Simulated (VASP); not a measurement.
## Mesh, vacuum, cutoff and functional for the (0 0 1) face of NbAs

Aim: find which settings matter for a slab model of the (0 0 1) face of NbAs, and what they cost. The start is a cell from a database of measured crystal structures.

Program: VASP 6.6.1. Level of theory: PBE; plane waves and PAW (As, Nb_pv), in the first sound run; inputs show where later runs differ. Results are calculated unless marked as measured.

Report form: the programs' logs are mostly left out.

## 1. The starting structure

The cell holds 8 atoms: 4 As and 4 Nb. Cell: a = 3.452 Å, b = 3.452 Å, c = 24.741 Å, α = 90.0°, β = 90.0°, γ = 90.0°. It derives from NbAs. The (0 0 1) slab of NbAs, cut from the database cell. Vacuum lies along c.

Structure file:

```xyz
8
Lattice="3.4517 0.0000 0.0000 0.0000 3.4517 0.0000 0.0000 0.0000 24.7411" Properties=species:S:1:pos:R:3
As    0.0000    0.0000    7.5000
As    1.7259    0.0000   10.4200
As    1.7259    1.7259   13.3400
As    0.0000    1.7259   16.2600
Nb    1.7259    1.7259    8.4811
Nb    0.0000    1.7259   11.4011
Nb    0.0000    0.0000   14.3211
Nb    1.7259    0.0000   17.2411
```

## 2. The base run

The base run sets the number that all others are held against.

File INCAR:

```
SYSTEM = NbAs
PREC = Normal
ENCUT = 350
EDIFF = 1E-06
NELM = 120
ISMEAR = 0
SIGMA = 0.05
LREAL = .FALSE.
ALGO = Normal
GGA = PE
NBANDS = 40
LASPH = .TRUE.
LORBIT = 11
LWAVE = .FALSE.
LCHARG = .FALSE.
KPAR = 4
IDIPOL = 3
LDIPOL = .TRUE.
DIPOL = 0.5 0.5 0.5
LVHAR = .TRUE.
LVACPOTAV = .TRUE.
NEDOS = 1500
```

File POSCAR:

```
NbAs
1.0
    3.4517000000      0.0000000000      0.0000000000
    0.0000000000      3.4517000000      0.0000000000
    0.0000000000      0.0000000000     24.7411200000
As Nb
4 4
Direct
    0.0000000000      0.0000000000      0.3031390700
    0.5000000000      0.0000000000      0.4211612100
    0.5000000000      0.5000000000      0.5391833500
    0.0000000000      0.5000000000      0.6572054900
    0.5000000000      0.5000000000      0.3427945100
    0.0000000000      0.5000000000      0.4608166500
    0.0000000000      0.0000000000      0.5788387900
    0.5000000000      0.0000000000      0.6968609300
```

File KPOINTS:

```
Automatic mesh
0
Gamma
8 8 1
0 0 0
```

PAW data sets: As and Nb_pv (PBE family, release 64).

Command:

```console
mpirun -np 4 vasp_std
```

Elapsed: 39 s, on 4 MPI ranks of Intel Xeon 6975P-C (Granite Rapids), shared host; peak memory 1.1 GiB.

Numbers from this step:

- electronic cycles: 36
- electrons: 64
- free energy (TOTEN): -61.4628 eV
- energy at zero smearing: -61.4604 eV
- Fermi energy: 0.6374 eV
- labelled metallic, from the levels on this mesh: yes
- dipole moment: 0, 0, -0.08020 e·Å
- highest filled level below the vacuum: 4.006 eV

The planar average of the electrostatic potential oscillates, so the rows of the table below give means over windows of 2.99 Å about each position, cut where the curve ends. Its maxima inside the range that stand out by 2 % of the span (Å: eV): 3.0: 5.22, 9.5: -1.19, 12.4: -1.28, 15.4: -1.35. Its minima: 7.8: -11.3, 10.7: -11.5, 13.7: -11.6, 16.6: -11.5.

Zero at the Fermi level. The planar average of the electrostatic potential by height; means over each step:

| height (Å) | planar average of the electrostatic potential (eV) |
| --- | --- |
| 1.50 | 5.18 |
| 4.49 | 5.10 |
| 7.48 | -4.70 |
| 10.46 | -6.25 |
| 13.46 | -6.31 |
| 16.45 | -6.24 |
| 19.44 | 2.81 |
| 22.43 | 4.00 |

Density of states in the PAW spheres, an atom over height of the layer and energy from the Fermi level.

Ten even steps from '0' (0.00 states/eV) to '9' (2.04 states/eV), each cell a mean:
```
02010106
12020209
13030206
25060606
14040504
12020201
14121101
14242322
24232422
12232422
23121221
12111121
11111111
01111111
00121211
00122211
00000000
00000000
00000000
00000000
00000000
00000000
```
Columns: height of the layer (Å) from 7.5 to 17.2 (not evenly spaced); rows upwards: energy from the Fermi level (eV) from -7.9 to 0.5.

Force by atom:

| atom | x (eV/Å) | y (eV/Å) | z (eV/Å) | size |
| --- | --- | --- | --- | --- |
| As1 | 0.00 | 0.00 | -0.25 | 0.25 |
| As2 | 0.00 | 0.00 | 0.21 | 0.21 |
| As3 | 0.00 | 0.00 | 0.14 | 0.14 |
| As4 | 0.00 | 0.00 | 1.05 | 1.05 |
| Nb5 | 0.00 | 0.00 | -0.29 | 0.29 |
| Nb6 | 0.00 | 0.00 | -0.03 | 0.03 |
| Nb7 | 0.00 | 0.00 | -0.02 | 0.02 |
| Nb8 | 0.00 | 0.00 | -0.83 | 0.83 |

The highest filled level lies 4.01 eV below the vacuum at the upper face.

Only the dipole across the slab is computed (IDIPOL = 3); zeros along the plane are no results.

EDIFF was met while the residual of the charge density, rms(c), still stood at 0.08, so the density had not settled and the numbers of this run are doubtful.

The map of layer states is cut here 0.5 eV above the Fermi level, so it leaves out the states above that.

VASP counts the dipole in electrons times Å, so a positive number points the physical dipole along −c.

## 3. Another mesh, mesh points along a 3, k-mesh 3×3×1

The mesh decides how well the Fermi level or the band edge is found.

Changes to INCAR since step 2:

```diff
@@ -15,3 +15,3 @@
 LCHARG = .FALSE.
-KPAR = 4
+NCORE = 4
 IDIPOL = 3
@@ -21,2 +21 @@
 LVACPOTAV = .TRUE.
-NEDOS = 1500
```

POSCAR is that of step 2.

File KPOINTS:

```
Automatic mesh
0
Gamma
3 3 1
0 0 0
```

Command:

```console
mpirun -np 4 vasp_std
```

Run time: 12 s. Hardware: 4 MPI ranks; peak memory 0.47 GiB.

The gap is read on the k-mesh alone, so it is an upper bound where the band edges lie off the mesh. The gap is under twice the smearing width, so the edge states are partly filled and the run can't tell a small gap from a semimetal.

This step gave:

| Item | Value |
| --- | --- |
| electronic cycles | 41 |
| free energy (TOTEN) | -61.1403 eV |
| energy at zero smearing | -61.1355 eV |
| Fermi energy | 0.5291 eV |
| labelled metallic, from the levels on this mesh | no |
| dipole moment | 0, 0, -0.05843 e·Å |
| vacuum levels | 4.881, 5.771 eV |
| highest filled level below the vacuum | 4.352 eV |
| gap on the k-mesh | 0.03570 eV |
| least direct gap on the k-mesh | 0.08680 eV |

Force by atom:

| atom | x (eV/Å) | y (eV/Å) | z (eV/Å) | size |
| --- | --- | --- | --- | --- |
| As1 | 0.00 | 0.00 | -0.69 | 0.69 |
| As2 | 0.00 | 0.00 | -0.06 | 0.06 |
| As3 | 0.00 | 0.00 | 0.19 | 0.19 |
| As4 | 0.00 | 0.00 | 1.51 | 1.51 |
| Nb5 | 0.00 | 0.00 | 0.15 | 0.15 |
| Nb6 | 0.00 | 0.00 | 0.45 | 0.45 |
| Nb7 | 0.00 | 0.00 | -0.43 | 0.43 |
| Nb8 | 0.00 | 0.00 | -1.12 | 1.12 |

Against the base run its depth below the vacuum changes by +0.35 eV and the energy by +40.6 meV an atom.

## 4. Another mesh, mesh points along a 5, k-mesh 5×5×1

Changes to INCAR since step 3:

```diff
@@ -15,3 +15,4 @@
 LCHARG = .FALSE.
-NCORE = 4
+KPAR = 2
+NCORE = 2
 IDIPOL = 3
```

POSCAR is that of step 3.

File KPOINTS:

```
Automatic mesh
0
Gamma
5 5 1
0 0 0
```

Command:

```console
mpirun -np 4 vasp_std
```

The job ended after 19 s (4 MPI ranks; peak memory 0.68 GiB; 68 s of CPU time).

Against the base run its depth below the vacuum changes by -0.11 eV and the energy by +6.4 meV an atom.

## 5. Another mesh, mesh points along a 12, k-mesh 12×12×1

Changes to INCAR since step 4:

```diff
@@ -15,4 +15,3 @@
 LCHARG = .FALSE.
-KPAR = 2
-NCORE = 2
+KPAR = 4
 IDIPOL = 3
```

POSCAR is that of step 4.

File KPOINTS:

```
Automatic mesh
0
Gamma
12 12 1
0 0 0
```

Command:

```console
mpirun -np 4 vasp_std
```

Wall time 69 s (4 MPI ranks); peak memory 1.4 GiB.

Against the base run its depth below the vacuum changes by +0.08 eV and the energy by +0.4 meV an atom.

## 6. Side by side

Times are for 4 MPI ranks of Intel Xeon 6975P-C (Granite Rapids), shared host. The runs compared:

| no. | mesh points along a | highest filled level below the vacuum (eV) | energy at zero smearing less the lowest (eV) | time | memory (GiB) |
| --- | --- | --- | --- | --- | --- |
| 1 | 3 | 4.352 | 0.3218 | 12 s | 0.47 |
| 2 | 5 | 3.894 | 0.04764 | 19 s | 0.68 |
| 3 | 12 | 4.090 | 0 | 69 s | 1.4 |

## 7. Another vacuum, vacuum width 5

Too little vacuum lets the faces of neighbouring images overlap, and too much only costs plane waves.

INCAR is that of step 5.

File POSCAR:

```
NbAs
1.0
    3.4517000000      0.0000000000      0.0000000000
    0.0000000000      3.4517000000      0.0000000000
    0.0000000000      0.0000000000     14.7411197849
As Nb
4 4
Direct
    0.0000000000      0.0000000000      0.1695936290
    0.5000000000      0.0000000000      0.3676789828
    0.5000000000      0.5000000000      0.5657643367
    0.0000000000      0.5000000000      0.7638496905
    0.5000000000      0.5000000000      0.2361503095
    0.0000000000      0.5000000000      0.4342356633
    0.0000000000      0.0000000000      0.6323210172
    0.5000000000      0.0000000000      0.8304063710
```

File KPOINTS:

```
Automatic mesh
0
Gamma
8 8 1
0 0 0
```

Command:

```console
mpirun -np 4 vasp_std
```

It took 25 s on 4 MPI ranks; peak memory 0.78 GiB.

Numbers from this step:

| Item | Value |
| --- | --- |
| electronic cycles | 36 |
| free energy (TOTEN) | -61.4720 eV |
| energy at zero smearing | -61.4698 eV |
| Fermi energy | 4.192 eV |
| dipole moment | 0, 0, -0.1230 e·Å |

Force by atom:

| atom | x (eV/Å) | y (eV/Å) | z (eV/Å) | size |
| --- | --- | --- | --- | --- |
| As1 | 0.00 | 0.00 | -0.32 | 0.32 |
| As2 | 0.00 | 0.00 | 0.23 | 0.23 |
| As3 | 0.00 | 0.00 | 0.18 | 0.18 |
| As4 | 0.00 | 0.00 | 1.08 | 1.08 |
| Nb5 | 0.00 | 0.00 | -0.27 | 0.27 |
| Nb6 | 0.00 | 0.00 | -0.06 | 0.06 |
| Nb7 | 0.00 | 0.00 | -0.01 | 0.01 |
| Nb8 | 0.00 | 0.00 | -0.82 | 0.82 |

The program found no flat vacuum in this gap and printed no vacuum level, so no level below the vacuum can be given.

## 8. Another vacuum, vacuum width 8

INCAR is that of step 7.

File POSCAR:

```
NbAs
1.0
    3.4517000000      0.0000000000      0.0000000000
    0.0000000000      3.4517000000      0.0000000000
    0.0000000000      0.0000000000     17.7411197849
As Nb
4 4
Direct
    0.0000000000      0.0000000000      0.2254649114
    0.5000000000      0.0000000000      0.3900542926
    0.5000000000      0.5000000000      0.5546436739
    0.0000000000      0.5000000000      0.7192330552
    0.5000000000      0.5000000000      0.2807669448
    0.0000000000      0.5000000000      0.4453563261
    0.0000000000      0.0000000000      0.6099457074
    0.5000000000      0.0000000000      0.7745350886
```

KPOINTS is that of step 7.

Command:

```console
mpirun -np 4 vasp_std
```

It took 26 s on 4 MPI ranks; peak memory 0.87 GiB.

The program found no flat vacuum in this gap and printed no vacuum level, so no level below the vacuum can be given.

## 9. Another vacuum, vacuum width 24

INCAR is that of step 8.

File POSCAR:

```
NbAs
1.0
    3.4517000000      0.0000000000      0.0000000000
    0.0000000000      3.4517000000      0.0000000000
    0.0000000000      0.0000000000     33.7411197849
As Nb
4 4
Direct
    0.0000000000      0.0000000000      0.3556491331
    0.5000000000      0.0000000000      0.4421904200
    0.5000000000      0.5000000000      0.5287317069
    0.0000000000      0.5000000000      0.6152729938
    0.5000000000      0.5000000000      0.3847270062
    0.0000000000      0.5000000000      0.4712682931
    0.0000000000      0.0000000000      0.5578095800
    0.5000000000      0.0000000000      0.6443508669
```

KPOINTS is that of step 8.

Command:

```console
mpirun -np 4 vasp_std
```

Run time: 78 s. Hardware: 4 MPI ranks; peak memory 1.3 GiB.

Against the base run its depth below the vacuum changes by +0.02 eV and the energy by +0.1 meV an atom.

## 10. The series together

Times are for 4 MPI ranks of Intel Xeon 6975P-C (Granite Rapids), shared host. The runs compared:

| no. | vacuum width | electronic cycles | time | memory (GiB) |
| --- | --- | --- | --- | --- |
| 1 | 5 | 36 | 25 s | 0.78 |
| 2 | 8 | 30 | 26 s | 0.87 |
| 3 | 24 | 53 | 78 s | 1.3 |

## 11. A lower cutoff, ENCUT 210

A lower cutoff is cheaper, and the test is whether a potential difference survives it better than the total energy.

Changes to INCAR since step 9:

```diff
@@ -2,3 +2,3 @@
 PREC = Normal
-ENCUT = 350
+ENCUT = 210
 EDIFF = 1E-06
```

File POSCAR:

```
NbAs
1.0
    3.4517000000      0.0000000000      0.0000000000
    0.0000000000      3.4517000000      0.0000000000
    0.0000000000      0.0000000000     24.7411200000
As Nb
4 4
Direct
    0.0000000000      0.0000000000      0.3031390700
    0.5000000000      0.0000000000      0.4211612100
    0.5000000000      0.5000000000      0.5391833500
    0.0000000000      0.5000000000      0.6572054900
    0.5000000000      0.5000000000      0.3427945100
    0.0000000000      0.5000000000      0.4608166500
    0.0000000000      0.0000000000      0.5788387900
    0.5000000000      0.0000000000      0.6968609300
```

KPOINTS is that of step 9.

Command:

```console
mpirun -np 4 vasp_std
```

Wall time 19 s (4 MPI ranks); peak memory 0.69 GiB.

Numbers from this step:

| Item | Value |
| --- | --- |
| electronic cycles | 39 |
| free energy (TOTEN) | -61.3388 eV |
| energy at zero smearing | -61.3362 eV |
| Fermi energy | 0.6826 eV |
| dipole moment | 0, 0, -0.06368 e·Å |
| vacuum levels | 4.687, 5.666 eV |
| work functions of the upper and lower face | 4.004, 4.983 eV |
| highest filled level below the vacuum | 4.004 eV |

Against the base run its depth below the vacuum changes by -0.00 eV and the energy by +15.5 meV an atom.

## 12. A lower cutoff, ENCUT 280

Changes to INCAR since step 11:

```diff
@@ -2,3 +2,3 @@
 PREC = Normal
-ENCUT = 210
+ENCUT = 280
 EDIFF = 1E-06
```

POSCAR is that of step 11.

KPOINTS is that of step 11.

Command:

```console
mpirun -np 4 vasp_std
```

It took 35 s on 4 MPI ranks; peak memory 0.89 GiB.

This step gave:

* electronic cycles: 40
* free energy (TOTEN): -61.4121 eV
* energy at zero smearing: -61.4094 eV
* Fermi energy: 0.6797 eV
* dipole moment: 0, 0, -0.06570 e·Å
* vacuum levels: 4.689, 5.68 eV
* work functions of the upper and lower face: 4.009, 5.000 eV
* highest filled level below the vacuum: 4.009 eV

Against the base run its depth below the vacuum changes by +0.00 eV and the energy by +6.4 meV an atom.

## 13. Another smearing width, SIGMA 0.02

The width trades sharpness at the Fermi level against the mesh needed.

Changes to INCAR since step 12:

```diff
@@ -2,3 +2,3 @@
 PREC = Normal
-ENCUT = 280
+ENCUT = 350
 EDIFF = 1E-06
@@ -6,3 +6,3 @@
 ISMEAR = 0
-SIGMA = 0.05
+SIGMA = 0.02
 LREAL = .FALSE.
```

POSCAR is that of step 12.

KPOINTS is that of step 12.

Command:

```console
mpirun -np 4 vasp_std
```

Wall time 72 s (4 MPI ranks); peak memory 1.1 GiB.

Numbers from this step:

* electronic cycles: 67
* free energy (TOTEN): -61.4591 eV
* energy at zero smearing: -61.4586 eV
* Fermi energy: 0.6886 eV
* dipole moment: 0, 0, -0.06472 e·Å
* vacuum levels: 4.686, 5.67 eV
* work functions of the upper and lower face: 3.997, 4.981 eV
* highest filled level below the vacuum: 3.997 eV

Against the base run its depth below the vacuum changes by -0.01 eV and the energy by +0.2 meV an atom.

## 14. Another smearing width, SIGMA 0.4

Changes to INCAR since step 13:

```diff
@@ -6,3 +6,3 @@
 ISMEAR = 0
-SIGMA = 0.02
+SIGMA = 0.4
 LREAL = .FALSE.
```

POSCAR is that of step 13.

KPOINTS is that of step 13.

Command:

```console
mpirun -np 4 vasp_std
```

Wall time 51 s (4 MPI ranks); peak memory 1.1 GiB; 3 min of CPU time.

Numbers from this step:

| Property | Result |
| --- | --- |
| electronic cycles | 44 |
| free energy (TOTEN) | -61.6682 eV |
| energy at zero smearing | -61.4616 eV |
| Fermi energy | 0.6958 eV |
| dipole moment | 0, 0, -0.06858 e·Å |
| vacuum levels | 4.672, 5.713 eV |
| work functions of the upper and lower face | 3.976, 5.017 eV |
| highest filled level below the vacuum | 3.976 eV |

Against the base run its depth below the vacuum changes by -0.03 eV and the energy by -0.1 meV an atom.

## 15. Cost and result by level

Times are for 4 MPI ranks of Intel Xeon 6975P-C (Granite Rapids), shared host. Results by setting:

| no. | run | electronic cycles | cutoff used less the lowest (eV) | free energy (TOTEN) less the lowest (eV) | highest filled level below the vacuum (eV) | time | memory (GiB) |
| --- | --- | --- | --- | --- | --- | --- | --- |
| 1 | base run | 36 | 140 | 0.2054 | 4.006 | 39 s | 1.1 |
| 2 | series over the cutoff | 39 | 0 | 0.3294 | 4.004 | 19 s | 0.69 |
| 3 | series over the cutoff | 40 | 70 | 0.2561 | 4.009 | 35 s | 0.89 |
| 4 | series over the smearing | 67 | 140 | 0.2091 | 3.997 | 72 s | 1.1 |
| 5 | series over the smearing | 44 | 140 | 0 | 3.976 | 51 s | 1.1 |

## 16. Another level, functional LDA, disp none

This step: LDA; plane waves and PAW (As, Nb_pv) (VASP 6.6.1).

Beside the numerical settings stands the choice of exchange and correlation.

Changes to INCAR since step 14:

```diff
@@ -6,6 +6,6 @@
 ISMEAR = 0
-SIGMA = 0.4
+SIGMA = 0.05
 LREAL = .FALSE.
 ALGO = Normal
-GGA = PE
+GGA = CA
 NBANDS = 40
```

POSCAR is that of step 14.

KPOINTS is that of step 14.

Command:

```console
mpirun -np 4 vasp_std
```

It took 49 s on 4 MPI ranks; peak memory 0.99 GiB; 2.8 min of CPU time.

The PAW data sets were made with PBE, though LDA sets exist; this is a small mismatch.

Numbers from this step:

```yaml
electronic_cycles: 47
free_energy_toten: -68.7464 eV
energy_at_zero_smearing: -68.7438 eV
fermi_energy: 0.4118 eV
dipole_moment: 0, 0, -0.06391 e·Å
vacuum_levels: 4.698, 5.669 eV
work_functions_of_the_upper_and_lower_face: 4.286, 5.257 eV
highest_filled_level_below_the_vacuum: 4.286 eV
```

(Part 1 of 2 ends here.)

[Lines on the potential files, build, host, timing and source positions are cut from VASP's logs without a mark.]

[Logs are printed without paths, hosts, clocks, repeated set-up lines and the standing remarks that a program may print on its own settings, such as how far it seeks lower states.]

[Hosts, paths, dates, database ids (printed as entryN), source tags and the programs' standing remarks are cut or masked in the printed files.]

[In band tables of VASP the shares of atoms and orbitals are scaled to a sum of 1 inside the atoms' spheres.]

[Runs that stopped without an error message from VASP are left out.]
